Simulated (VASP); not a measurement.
# LiPb (R-3m) in VASP: notebook, part 2 of 2

VASP 6.6.1. The steps go on from the part before.

## (3) Single point, r2SCAN (strain +0.000 along x and y, -0.015 along z)

File POSCAR:

```
LiPb
1.0
    2.4935002839      1.4396230601      2.0317299500
   -2.4935002839      1.4396230601      2.0317299500
    0.0000000000     -2.8792461203      2.0317299500
Li Pb
1 1
Direct
    0.5000000000      0.5000000000      0.5000000000
    0.0000000000      0.0000000000      0.0000000000
```

File INCAR.step1:

```
PREC = Accurate
ENCUT = 520
ISMEAR = 0
SIGMA = 0.15
LREAL = F
LASPH = T
NELM = 60
NBANDS = 16
GGA = PE
ALGO = Normal
EDIFF = 1E-4
LWAVE = T
LCHARG = F
```

File INCAR.step2:

```
PREC = Accurate
ENCUT = 520
EDIFF = 1E-6
ISMEAR = 0
SIGMA = 0.15
LREAL = F
LASPH = T
NELM = 60
ALGO = Normal
ISIF = 2
LWAVE = F
LCHARG = F
METAGGA = R2SCAN
LMIXTAU = T
NBANDS = 16
ISTART = 1
```

File KPOINTS:

```
regular mesh
0
Gamma
  12 12 12
```

Potentials or basis: VASP PAW PBE potentials, release 64 (Li_sv, Pb_d).

On the command line:

```sh
$ cat potpaw_PBE.64/Li_sv/POTCAR potpaw_PBE.64/Pb_d/POTCAR > POTCAR
$ cp INCAR.step1 INCAR
$ mpirun -np 1 vasp_std > vasp.out
$ cp INCAR.step2 INCAR
$ mpirun -np 1 vasp_std > vasp.out
```

OUTCAR:

```text
PREC = Accurate
   ENCUT = 520
   EDIFF = 1E-6
   ISMEAR = 0
   LREAL = F
   LASPH = T
   NELM = 60
   ISIF = 2
   METAGGA = R2SCAN
   ISTART = 1

 ion  position               nearest neighbor table
   1  0.500  0.500  0.500-   2 3.05   2 3.05   2 3.05   2 3.05   2 3.05   2 3.05   2 3.05   2 3.05

   2  0.000  0.000  0.000-   1 3.05   1 3.05   1 3.05   1 3.05   1 3.05   1 3.05   1 3.05   1 3.05

  LATTYP: Found a trigonal (rhomboedric) cell.
 ALAT       =     3.5239161186
 COS(alpha) =    -0.0013772380

  Lattice vectors:

 A1 = (   2.4935002839,   1.4396230601,   2.0317299500)
 A2 = (  -2.4935002839,   1.4396230601,   2.0317299500)
 A3 = (   0.0000000000,  -2.8792461203,   2.0317299500)

Analysis of symmetry for initial positions (statically):
=====================================================================
 Subroutine PRICEL returns:
 Original cell was already a primitive cell.

 Routine SETGRP: Setting up the symmetry group for a
 trigonal (rhombohedral) supercell.

[... 159 lines left out ...]
 Free energy of the ion-electron system (eV)
  ---------------------------------------------------
  ext. energy  EPLUGINS =         0.00000000
  ---------------------------------------------------
  free energy    TOTEN  =       -59.32100809 eV

  energy without entropy =      -59.31271522  energy(sigma->0) =      -59.31686166

 E-fermi :   5.6763     XC(G=0): -10.2444

 val. band max:        5.6697830347   @ k =   0.5000   0.2500   0.0000
 cond. band min:       5.7407750086   @ k =   0.1667   0.0833   0.0000
 fundamental gap:      0.0709919739
 Fermi energy:         5.6763494149

 k-point     1 :       0.0000    0.0000    0.0000
  band No.  band energies     occupation
      1     -42.8957      2.00000
      2     -11.8784      2.00000
      3     -11.8784      2.00000
      4     -11.6002      2.00000
      5     -11.5998      2.00000
      6     -11.5998      2.00000
[... 433 lines left out ...]
      3     -11.7123      2.00000
      4     -11.6802      2.00000
      5     -11.6213      2.00000
      6     -11.6141      2.00000
[... 8 lines left out ...]
     15      17.2292      0.00000
     16      18.7512      0.00000

 [... further k-points ...]
[... 5 lines left out ...]
  --------------------------------------------------------------------------------------
  -------------------------------------------------------------------------------------
  Total        0.1166244      0.1166244      0.1362469     -0.0000000     -0.0000000      0.0000000
  in kB        4.2699675      4.2699675      4.9884073     -0.0000000     -0.0000000      0.0000000
  external PRESSURE =       4.5094474 kB  Pullay stress =       0.0000000 kB

 VOLUME and BASIS-vectors are now :
 -----------------------------------------------------------------------------
  energy-cutoff  :      520.00
  volume of cell :       43.76
      direct lattice vectors                 reciprocal lattice vectors
     2.493500284  1.439623060  2.031729950     0.200521333  0.115771045  0.164063799
    -2.493500284  1.439623060  2.031729950    -0.200521333  0.115771045  0.164063799
     0.000000000 -2.879246120  2.031729950     0.000000000 -0.231542091  0.164063799

 POSITION                                       TOTAL-FORCE (eV/Angst)
 -----------------------------------------------------------------------------------
      0.00000     -0.00000      3.04759        -0.000000     -0.000000      0.000000
      0.00000      0.00000      0.00000         0.000000      0.000000     -0.000000
 -----------------------------------------------------------------------------------
    total drift:                               -0.000000     -0.000000      0.000000

  FREE ENERGIE OF THE ION-ELECTRON SYSTEM (eV)
  ---------------------------------------------------
  free  energy   TOTEN  =       -59.3210080905 eV

  energy  without entropy=      -59.3127152223  energy(sigma->0) =      -59.31686166
```

OUTCAR.step1:

```text
PREC = Accurate
   ENCUT = 520
   ISMEAR = 0
   LREAL = F
   LASPH = T
[... 679 lines left out ...]
 -----------------------------------------------------------------------------------
      0.00000     -0.00000      3.04759        -0.000000     -0.000000     -0.000000
      0.00000      0.00000      0.00000         0.000000      0.000000      0.000000
 -----------------------------------------------------------------------------------
    total drift:                               -0.000000     -0.000000      0.000000

  FREE ENERGIE OF THE ION-ELECTRON SYSTEM (eV)
  ---------------------------------------------------
  free  energy   TOTEN  =        -6.0094832239 eV

  energy  without entropy=       -6.0001405910  energy(sigma->0) =       -6.00481191
```

OSZICAR.step1:

```text
N       E                     dE             d eps       ncg     rms          rms(c)
DAV:   1     0.132420138873E+03    0.13242E+03   -0.78277E+03  6072   0.115E+03
DAV:   2     0.314511152843E+01   -0.12928E+03   -0.12427E+03  6624   0.308E+02
DAV:   3    -0.585130971244E+01   -0.89964E+01   -0.88896E+01 11392   0.729E+01
DAV:   4    -0.605672867809E+01   -0.20542E+00   -0.20482E+00  7152   0.875E+00
DAV:   5    -0.606404290007E+01   -0.73142E-02   -0.73110E-02  9904   0.169E+00    0.114E+00
DAV:   6    -0.602029601844E+01    0.43747E-01   -0.55145E-02  7808   0.362E+00    0.539E-01
DAV:   7    -0.601028409770E+01    0.10012E-01   -0.19939E-02  8528   0.190E+00    0.157E-01
DAV:   8    -0.600947836436E+01    0.80573E-03   -0.13887E-03  8696   0.480E-01    0.161E-02
DAV:   9    -0.600948322392E+01   -0.48596E-05   -0.10149E-04  6488   0.102E-01
   1 F= -.60094832E+01 E0= -.60048119E+01  d E =-.934263E-02
```

It took 18 min on 1 thread of AMD EPYC 7R43 (Zen 3), shared host; peak memory 0.22 GiB.

Results:

| Property | Result |
| --- | --- |
| Free energy | -59.3210 eV |
| Band gap on the k mesh | zero (an odd number of electrons rules out a gap without spin polarisation) |

Caveat: the cell differs from its parent crystal (strain +0.000 along x and y, -0.015 along z); the cutoff is under 1.25 times the usual one of these potentials, so pressure, stress and relaxed cells hold a basis-set (Pulay) error; the PAW data sets were made with another functional, which shifts forces and pressure a little; spin-orbit coupling is left out, which moves the levels of the heavy elements.

## (4) Single point, r2SCAN (strain -0.015 along x and y, +0.015 along z)

File POSCAR:

```
LiPb
1.0
    2.4560977796      1.4180287142      2.0936100500
   -2.4560977796      1.4180287142      2.0936100500
    0.0000000000     -2.8360574285      2.0936100500
Li Pb
1 1
Direct
    0.5000000000      0.5000000000      0.5000000000
    0.0000000000      0.0000000000      0.0000000000
```

File INCAR.step1:

```
SYSTEM = LiPb
  PREC = Accurate
  ENCUT = 520
  ISMEAR = 0
  SIGMA = 0.15
  LREAL = .FALSE.
  LASPH = .TRUE.
  NELM = 60
  NBANDS = 16
  GGA = PE
  ALGO = Normal
  EDIFF = 1E-4
  LWAVE = .TRUE.
  LCHARG = .FALSE.
```

File INCAR.step2:

```
SYSTEM = LiPb
  PREC = Accurate
  ENCUT = 520
  EDIFF = 1E-6
  ISMEAR = 0
  SIGMA = 0.15
  LREAL = .FALSE.
  LASPH = .TRUE.
  NELM = 60
  ALGO = Normal
  ISIF = 2
  LWAVE = .FALSE.
  LCHARG = .FALSE.
  METAGGA = R2SCAN
  LMIXTAU = .TRUE.
  NBANDS = 16
  ISTART = 1
```

File KPOINTS:

```
regular mesh
0
G
  12 12 12
  0 0 0
```

Potentials or basis: VASP PAW PBE potentials, release 64 (Li_sv, Pb_d).

On the command line:

```sh
$ cat potpaw_PBE.64/Li_sv/POTCAR potpaw_PBE.64/Pb_d/POTCAR > POTCAR
$ cp INCAR.step1 INCAR
$ mpirun -np 1 vasp_std > vasp.out
$ cp INCAR.step2 INCAR
$ mpirun -np 1 vasp_std > vasp.out
```

OUTCAR:

```text
SYSTEM = LiPb
   PREC = Accurate
   ENCUT = 520
   EDIFF = 1E-6
   ISMEAR = 0
   LREAL = .FALSE.
   LASPH = .TRUE.
   NELM = 60
   ISIF = 2
   METAGGA = R2SCAN
   ISTART = 1

 ion  position               nearest neighbor table
   1  0.500  0.500  0.500-   2 3.02   2 3.02   2 3.02   2 3.02   2 3.02   2 3.02   2 3.14   2 3.14

   2  0.000  0.000  0.000-   1 3.02   1 3.02   1 3.02   1 3.02   1 3.02   1 3.02   1 3.14   1 3.14

  LATTYP: Found a trigonal (rhomboedric) cell.
 ALAT       =     3.5251134420
 COS(alpha) =     0.0290986490

  Lattice vectors:

 A1 = (   2.4560977796,   1.4180287142,   2.0936100500)
[... 628 lines left out ...]
      5     -11.6252      2.00000
      6     -11.6154      2.00000
[... 8 lines left out ...]
     15      17.5262      0.00000
     16      18.3197      0.00000

 [... further k-points ...]
[... 5 lines left out ...]
  --------------------------------------------------------------------------------------
  -------------------------------------------------------------------------------------
  Total        0.2843566      0.2843566     -0.1256584      0.0000000      0.0000000      0.0000000
  in kB       10.4134855     10.4134855     -4.6017662      0.0000000      0.0000000      0.0000000
  external PRESSURE =       5.4084016 kB  Pullay stress =       0.0000000 kB

 VOLUME and BASIS-vectors are now :
 -----------------------------------------------------------------------------
  energy-cutoff  :      520.00
  volume of cell :       43.75
      direct lattice vectors                 reciprocal lattice vectors
     2.456097780  1.418028714  2.093610050     0.203574957  0.117534056  0.159214622
    -2.456097780  1.418028714  2.093610050    -0.203574957  0.117534056  0.159214622
     0.000000000 -2.836057429  2.093610050     0.000000000 -0.235068113  0.159214622

 POSITION                                       TOTAL-FORCE (eV/Angst)
 -----------------------------------------------------------------------------------
      0.00000     -0.00000      3.14042         0.000000     -0.000000      0.000000
      0.00000      0.00000      0.00000        -0.000000      0.000000     -0.000000
 -----------------------------------------------------------------------------------
    total drift:                               -0.000000     -0.000000      0.000000

  FREE ENERGIE OF THE ION-ELECTRON SYSTEM (eV)
  ---------------------------------------------------
  free  energy   TOTEN  =       -59.3148070550 eV

  energy  without entropy=      -59.3054179466  energy(sigma->0) =      -59.31011250
```

It took 14 min on 1 thread of AMD EPYC 7R43 (Zen 3), shared host; peak memory 0.22 GiB.

What came out:

| Item | Value |
| --- | --- |
| Free energy | -59.3148 eV |
| Band gap on the k mesh | zero (an odd number of electrons rules out a gap without spin polarisation) |

Caveat: the cell differs from its parent crystal (strain -0.015 along x and y, +0.015 along z); the cutoff is under 1.25 times the usual one of these potentials, so pressure, stress and relaxed cells hold a basis-set (Pulay) error; the PAW data sets were made with another functional, which shifts forces and pressure a little; spin-orbit coupling is left out, which moves the levels of the heavy elements.

## (5) Overview

| cell | gap on the mesh (eV) |
| --- | --- |
| a = 3.507 Å, angles 88.9°, 2 atoms | none |
| a = 3.524 Å, angles 90.1°, 2 atoms | none |
| a = 3.525 Å, angles 88.3°, 2 atoms | none |

Alike in all rows: task single point; level r2SCAN; potentials or basis VASP PAW PBE potentials, release 64 (Li_sv, Pb_d); no spin polarisation; k mesh 12 × 12 × 12; cutoff (eV) 520; smearing gaussian 0.15 eV.

Caveats: the cutoff is under 1.25 times the usual one of these potentials, so pressure, stress and relaxed cells hold a basis-set (Pulay) error; the PAW data sets were made with another functional, which shifts forces and pressure a little; spin-orbit coupling is left out, which moves the levels of the heavy elements.

Absolute energies hang on the potentials; compare differences alone.

The gap in the log of VASP goes by the Fermi energy; the results here count the filled bands.